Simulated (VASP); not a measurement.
# Sb2Se3 (Antimonselite) with PBEsol + D3(BJ): from relaxation to properties, part 5 of 7

What structure and properties does PBEsol + D3(BJ) give Sb2Se3 (Antimonselite), and how near are they to the measured ones? The start is a cell from a database of measured crystal structures.

VASP 6.6.1, plane waves and PAW; the level of theory is named at each step.

So far, gap on the k-mesh (eV): step 3 (relaxing cell and atoms (PBEsol + D3(BJ))) 0.798; step 4 (second relaxation) 0.798. The relaxed cell has a, b, c = 11.287, 3.935, 11.083 Å (conventional setting).

**7. Density of states (PBEsol + D3(BJ))**

Level of this step: PBEsol with D3(BJ); plane waves and PAW (Sb, Se) (VASP).

A density of states needs more k-points than a total energy; ISMEAR = -5 takes tetrahedra, and LORBIT projects the states on the PAW spheres. The mesh is finer than in the run before.

File INCAR:

```
SYSTEM = Sb2Se3
PREC = Accurate
ENCUT = 400
EDIFF = 1E-06
NELM = 100
ISMEAR = -5
SIGMA = 0.05
LREAL = .FALSE.
ALGO = Normal
GGA = PS
IVDW = 12
NBANDS = 100
LORBIT = 11
LWAVE = .FALSE.
LCHARG = .FALSE.
KPAR = 8
NEDOS = 2001
```

File POSCAR:

```
Sb2Se3
1.0
   11.2865728857      0.0000000000      0.0000000000
    0.0000000000      3.9345489666      0.0000000000
    0.0000000000      0.0000000000     11.0825945471
Sb Se
8 12
Direct
    0.0108381039      0.2500000000      0.3285587884
    0.9891618961      0.7500000000      0.6714412116
    0.4891618961      0.7500000000      0.8285587884
    0.5108381039      0.2500000000      0.1714412116
    0.1580206535      0.7500000000      0.0396812602
    0.8419793465      0.2500000000      0.9603187398
    0.3419793465      0.2500000000      0.5396812602
    0.6580206535      0.7500000000      0.4603187398
    0.0575669966      0.2500000000      0.8665282758
    0.9424330034      0.7500000000      0.1334717242
    0.4424330034      0.7500000000      0.3665282758
    0.5575669966      0.2500000000      0.6334717242
    0.1299950235      0.7500000000      0.4452353566
    0.8700049765      0.2500000000      0.5547646434
    0.3700049765      0.2500000000      0.9452353566
    0.6299950235      0.7500000000      0.0547646434
    0.2201244390      0.2500000000      0.2027321866
    0.7798755610      0.7500000000      0.7972678134
    0.2798755610      0.7500000000      0.7027321866
    0.7201244390      0.2500000000      0.2972678134
```

File KPOINTS:

```
Automatic mesh
0
Gamma
3 8 3
0 0 0
```

PAW data sets: Sb and Se (PBE family, release 64).

Started as:

```sh
mpirun -np 8 vasp_std
```

The program printed:

```text
[banner, memory and clock lines left out]
running    8 mpi-ranks, on    1 nodes
 distrk:  each k-point on    1 cores,    8 groups
 distr:  one band on    1 cores,    1 groups

 POSCAR found type information on POSCAR SbSe
 POSCAR found :  2 types and      20 ions
|                                                                             |
|           W    W    AA    RRRRR   N    N  II  N    N   GGGG   !!!           |
|           W    W   A  A   R    R  NN   N  II  NN   N  G    G  !!!           |
|           W    W  A    A  R    R  N N  N  II  N N  N  G       !!!           |
|           W WW W  AAAAAA  RRRRR   N  N N  II  N  N N  G  GGG   !            |
|           WW  WW  A    A  R   R   N   NN  II  N   NN  G    G                |
|           W    W  A    A  R    R  N    N  II  N    N   GGGG   !!!           |
|                                                                             |
|     For optimal performance we recommend to set                             |
|       NCORE = 2 up to number-of-cores-per-socket                            |
|     NCORE specifies how many cores store one orbital (NPAR=cpu/NCORE).      |
|     This setting can greatly improve the performance of VASP for DFT.       |
|     The default, NCORE=1 might be grossly inefficient on modern             |
|     multi-core architectures or massively parallel machines. Do your        |
|     Unfortunately you need to use the default for GW and RPA                |
|     calculations (for HF NCORE is supported but not extensively tested      |
|     yet).                                                                   |
|                                                                             |

 [... a notice as in an earlier step ...]

 [... a notice as in an earlier step ...]

 LDA part: xc-table for (Slater+PW92), standard interpolation
 POSCAR, INCAR and KPOINTS ok, starting setup
 FFT: planning ... GRIDC
 FFT: planning ... GRID_SOFT
 FFT: planning ... GRID
 WAVECAR not read
 entering main loop
       N       E                     dE             d eps       ncg     rms          rms(c)
DAV:   1     0.503920822555E+03    0.50392E+03   -0.34849E+04  4000   0.761E+02
DAV:   2    -0.363675330836E+02   -0.54029E+03   -0.50014E+03  4912   0.155E+02
DAV:   3    -0.887882618592E+02   -0.52421E+02   -0.51133E+02  4760   0.519E+01
DAV:   4    -0.895412158531E+02   -0.75295E+00   -0.75067E+00  4592   0.686E+00
DAV:   5    -0.895481047565E+02   -0.68889E-02   -0.68870E-02  4672   0.721E-01    0.126E+01
DAV:   6    -0.876236696397E+02    0.19244E+01   -0.18931E+00  4344   0.362E+00    0.821E+00
DAV:   7    -0.875817080643E+02    0.41962E-01   -0.10644E+00  4704   0.197E+00    0.245E+00
DAV:   8    -0.875609592827E+02    0.20749E-01   -0.59877E-02  4360   0.653E-01    0.100E+00
DAV:   9    -0.875608379132E+02    0.12137E-03   -0.11930E-02  4472   0.285E-01    0.204E-01
DAV:  10    -0.875608772105E+02   -0.39297E-04   -0.75654E-04  4512   0.795E-02    0.801E-02
DAV:  11    -0.875609512570E+02   -0.74047E-04   -0.13080E-04  4424   0.283E-02    0.336E-02
DAV:  12    -0.875609690284E+02   -0.17771E-04   -0.12853E-05  4608   0.970E-03    0.101E-02
DAV:  13    -0.875609736482E+02   -0.46199E-05   -0.44180E-06  4352   0.560E-03    0.644E-03
DAV:  14    -0.875609742699E+02   -0.62169E-06   -0.53255E-07  3040   0.188E-03
   1 F= -.95486334E+02 E0= -.95486334E+02  d E =0.000000E+00
```

Run time: 2.1 min. Hardware: 8 MPI ranks of AMD EPYC 7R43, shared host; peak memory 5.4 GiB; 17 min of CPU time.

From OUTCAR (step 7):

```text
   k-points           NKPTS =     20   k-points in BZ     NKDIM =     20   number of bands    NBANDS=    100

   NELECT =     112.0000    total number of electrons

 E-fermi :   5.6967

 k-point     1 :       0.0000    0.0000    0.0000
  band No.  band energies     occupation
    ...
     52       5.0439      2.00000
     53       5.1225      2.00000
     54       5.4683      2.00000
     55       5.6197      2.00000
     56       5.6483      2.00000
     57       6.4462      0.00000
     58       6.8777      0.00000
     59       6.9778      0.00000
     60       7.2206      0.00000
     61       7.2953      0.00000
    ...

 Edisp (eV)   -7.92536

  Total      -0.36417     0.08177     0.22976     0.00000    -0.00000     0.00000
  in kB      -1.18555     0.26620     0.74798     0.00000    -0.00000     0.00000
  external pressure =       -0.06 kB  Pullay stress =        0.00 kB

 POSITION                                       TOTAL-FORCE (eV/Angst)
 -----------------------------------------------------------------------------------
      0.12233      0.98364      3.64128        -0.012009     -0.000000      0.004504
     11.16425      2.95091      7.44131         0.012009      0.000000     -0.004504
      5.52096      2.95091      9.18258         0.012009     -0.000000      0.004504
      5.76561      0.98364      1.90001        -0.012009      0.000000     -0.004504
      1.78351      2.95091      0.43977         0.001036     -0.000000     -0.014300
      9.50306      0.98364     10.64282        -0.001036      0.000000      0.014300
      3.85977      0.98364      5.98107        -0.001036     -0.000000     -0.014300
      7.42680      2.95091      5.10153         0.001036      0.000000      0.014300
      0.64973      0.98364      9.60338         0.008637     -0.000000      0.006672
     10.63684      2.95091      1.47921        -0.008637      0.000000     -0.006672
      4.99355      2.95091      4.06208        -0.008637     -0.000000      0.006672
      6.29302      0.98364      7.02051         0.008637      0.000000     -0.006672
      1.46720      2.95091      4.93436         0.003795      0.000000      0.017280
      9.81937      0.98364      6.14823        -0.003795     -0.000000     -0.017280
      4.17609      0.98364     10.47566        -0.003795      0.000000      0.017280
      7.11048      2.95091      0.60693         0.003795      0.000000     -0.017280
      2.48445      0.98364      2.24680        -0.000271      0.000000     -0.004162
      8.80212      2.95091      8.83580         0.000271      0.000000      0.004162
      3.15884      2.95091      7.78810         0.000271      0.000000     -0.004162
      8.12774      0.98364      3.29450        -0.000271      0.000000      0.004162
 -----------------------------------------------------------------------------------
    total drift:                                0.000000     -0.000000      0.000000

  FREE ENERGIE OF THE ION-ELECTRON SYSTEM (eV)
  ---------------------------------------------------
  free  energy   TOTEN  =       -95.4863343062 eV

  energy  without entropy=      -95.4863343062  energy(sigma->0) =      -95.48633431

[... 7 parts as in an earlier step ...]

[... 9 further parts left out ...]
```

This step gave:

```
irreducible k-points           : 20
free energy (TOTEN)            : -95.4863 eV
Fermi energy                   : 5.697 eV
pressure                       : -0.005712 GPa
valence top at k               : 0.3333, 0, 0
conduction bottom at k         : 0, 0.125, 0
least direct gap at k          : 0, 0.125, 0
gap on the k-mesh              : 0.6630 eV
least direct gap on the k-mesh : 0.7264 eV
```

The density of states has structure finer than the step of the table below, so its rows give means over 0.5 eV, whole bins alone (the curve runs from -12.0 to 1.84 eV). Peaks (eV: height): total -9.53: 20.5, -4.98: 16.9, -2.95: 17.0, -0.59: 21.1; Se p -4.98: 4.77, -2.95: 5.51, -1.89: 6.54, -0.59: 9.45; Sb p -4.98: 2.11, -2.95: 2.25, 1.19: 2.18, 1.60: 3.63; Sb s -9.53: 9.86, -9.12: 5.80, -8.71: 4.46, -0.59: 1.89; Se s -9.36: 1.17, -9.12: 1.34, -8.71: 1.26, -7.66: 0.915.

States under -12.0 eV and over 1.8 eV are left out. Density of states against energy, zero at the valence-band top; means over each step; values in states/eV/cell:

| energy (eV) | total | Se p | Sb p | Sb s | Se s | Se d | Sb d |
| --- | --- | --- | --- | --- | --- | --- | --- |
| -10.0 | 0 | 0 | 0 | 0 | 0 | 0 | 0 |
| -9.5 | 10.2 | 0.696 | 0.0307 | 4.83 | 0.649 | 0.0425 | 0.00462 |
| -9.0 | 9.52 | 0.586 | 0.0409 | 4.39 | 1.00 | 0.0416 | 0.00494 |
| -8.5 | 6.67 | 0.394 | 0.0417 | 2.93 | 1.03 | 0.0239 | 0.00355 |
| -8.0 | 2.85 | 0.166 | 0.0210 | 1.21 | 0.559 | 0.00650 | 2.7e-4 |
| -7.5 | 2.23 | 0.131 | 0.0164 | 0.925 | 0.501 | 0.00319 | 2.3e-4 |
| -7.0 | 0.605 | 0.0384 | 0.00377 | 0.249 | 0.143 | 5.6e-4 | 8.0e-5 |
| -6.5 | 0 | 0 | 0 | 0 | 0 | 0 | 0 |
| -6.0 | 0.641 | 0.166 | 0.0864 | 0.00216 | 0.00771 | 0.00107 | 8.0e-4 |
| -5.5 | 7.20 | 1.91 | 0.956 | 0.0444 | 0.0903 | 0.0171 | 0.0150 |
| -5.0 | 11.1 | 3.14 | 1.41 | 0.108 | 0.186 | 0.0315 | 0.0345 |
| -4.5 | 11.1 | 3.26 | 1.41 | 0.122 | 0.171 | 0.0400 | 0.0392 |
| -4.0 | 12.5 | 3.78 | 1.60 | 0.147 | 0.201 | 0.0555 | 0.0474 |
| -3.5 | 12.8 | 4.00 | 1.72 | 0.176 | 0.206 | 0.0725 | 0.0559 |
| -3.0 | 14.5 | 4.70 | 1.92 | 0.241 | 0.237 | 0.0935 | 0.0742 |
| -2.5 | 13.8 | 4.74 | 1.80 | 0.246 | 0.227 | 0.0948 | 0.0834 |
| -2.0 | 12.8 | 4.98 | 1.23 | 0.274 | 0.193 | 0.0748 | 0.117 |
| -1.5 | 14.5 | 6.43 | 0.853 | 0.420 | 0.138 | 0.0706 | 0.164 |
| -1.0 | 15.3 | 7.23 | 0.571 | 0.707 | 0.0978 | 0.0656 | 0.181 |
| -0.5 | 15.0 | 6.84 | 0.564 | 1.32 | 0.0908 | 0.0666 | 0.144 |
| 0.0 | 3.20 | 1.50 | 0.137 | 0.277 | 0.0217 | 0.0139 | 0.0300 |
| 0.5 | 0.0928 | 0.0141 | 0.0220 | 0.00155 | 0.00493 | 0.00200 | 6.6e-4 |
| 1.0 | 6.51 | 1.03 | 1.52 | 0.123 | 0.322 | 0.151 | 0.0548 |
| 1.5 | 9.80 | 1.72 | 2.37 | 0.163 | 0.349 | 0.253 | 0.0890 |

The gap on this mesh is 0.66 eV, over the 0.59 eV of the band run, since this mesh misses a band edge. In the top eV of the valence band the largest shares in the PAW spheres are Se p 46 % and Sb s 8 %; in the lowest eV of the conduction band, Sb p 24 % and Se p 17 %. The rest lies in smaller channels or between the spheres.

(Part 5 of 7 ends here.)

[Lines on the potential files, build, host, timing and source positions are cut from VASP's logs without a mark.]

[Logs are printed without paths, hosts, clocks, repeated set-up lines and the standing remarks that a program may print on its own settings, such as how far it seeks lower states.]

[Hosts, paths, dates, database ids (printed as entryN), source tags and the programs' standing remarks are cut or masked in the printed files.]

[A measured line is paired with the nearest computed mode of its activity, which favours agreement.]

[In band tables of VASP the shares of atoms and orbitals are scaled to a sum of 1 inside the atoms' spheres.]
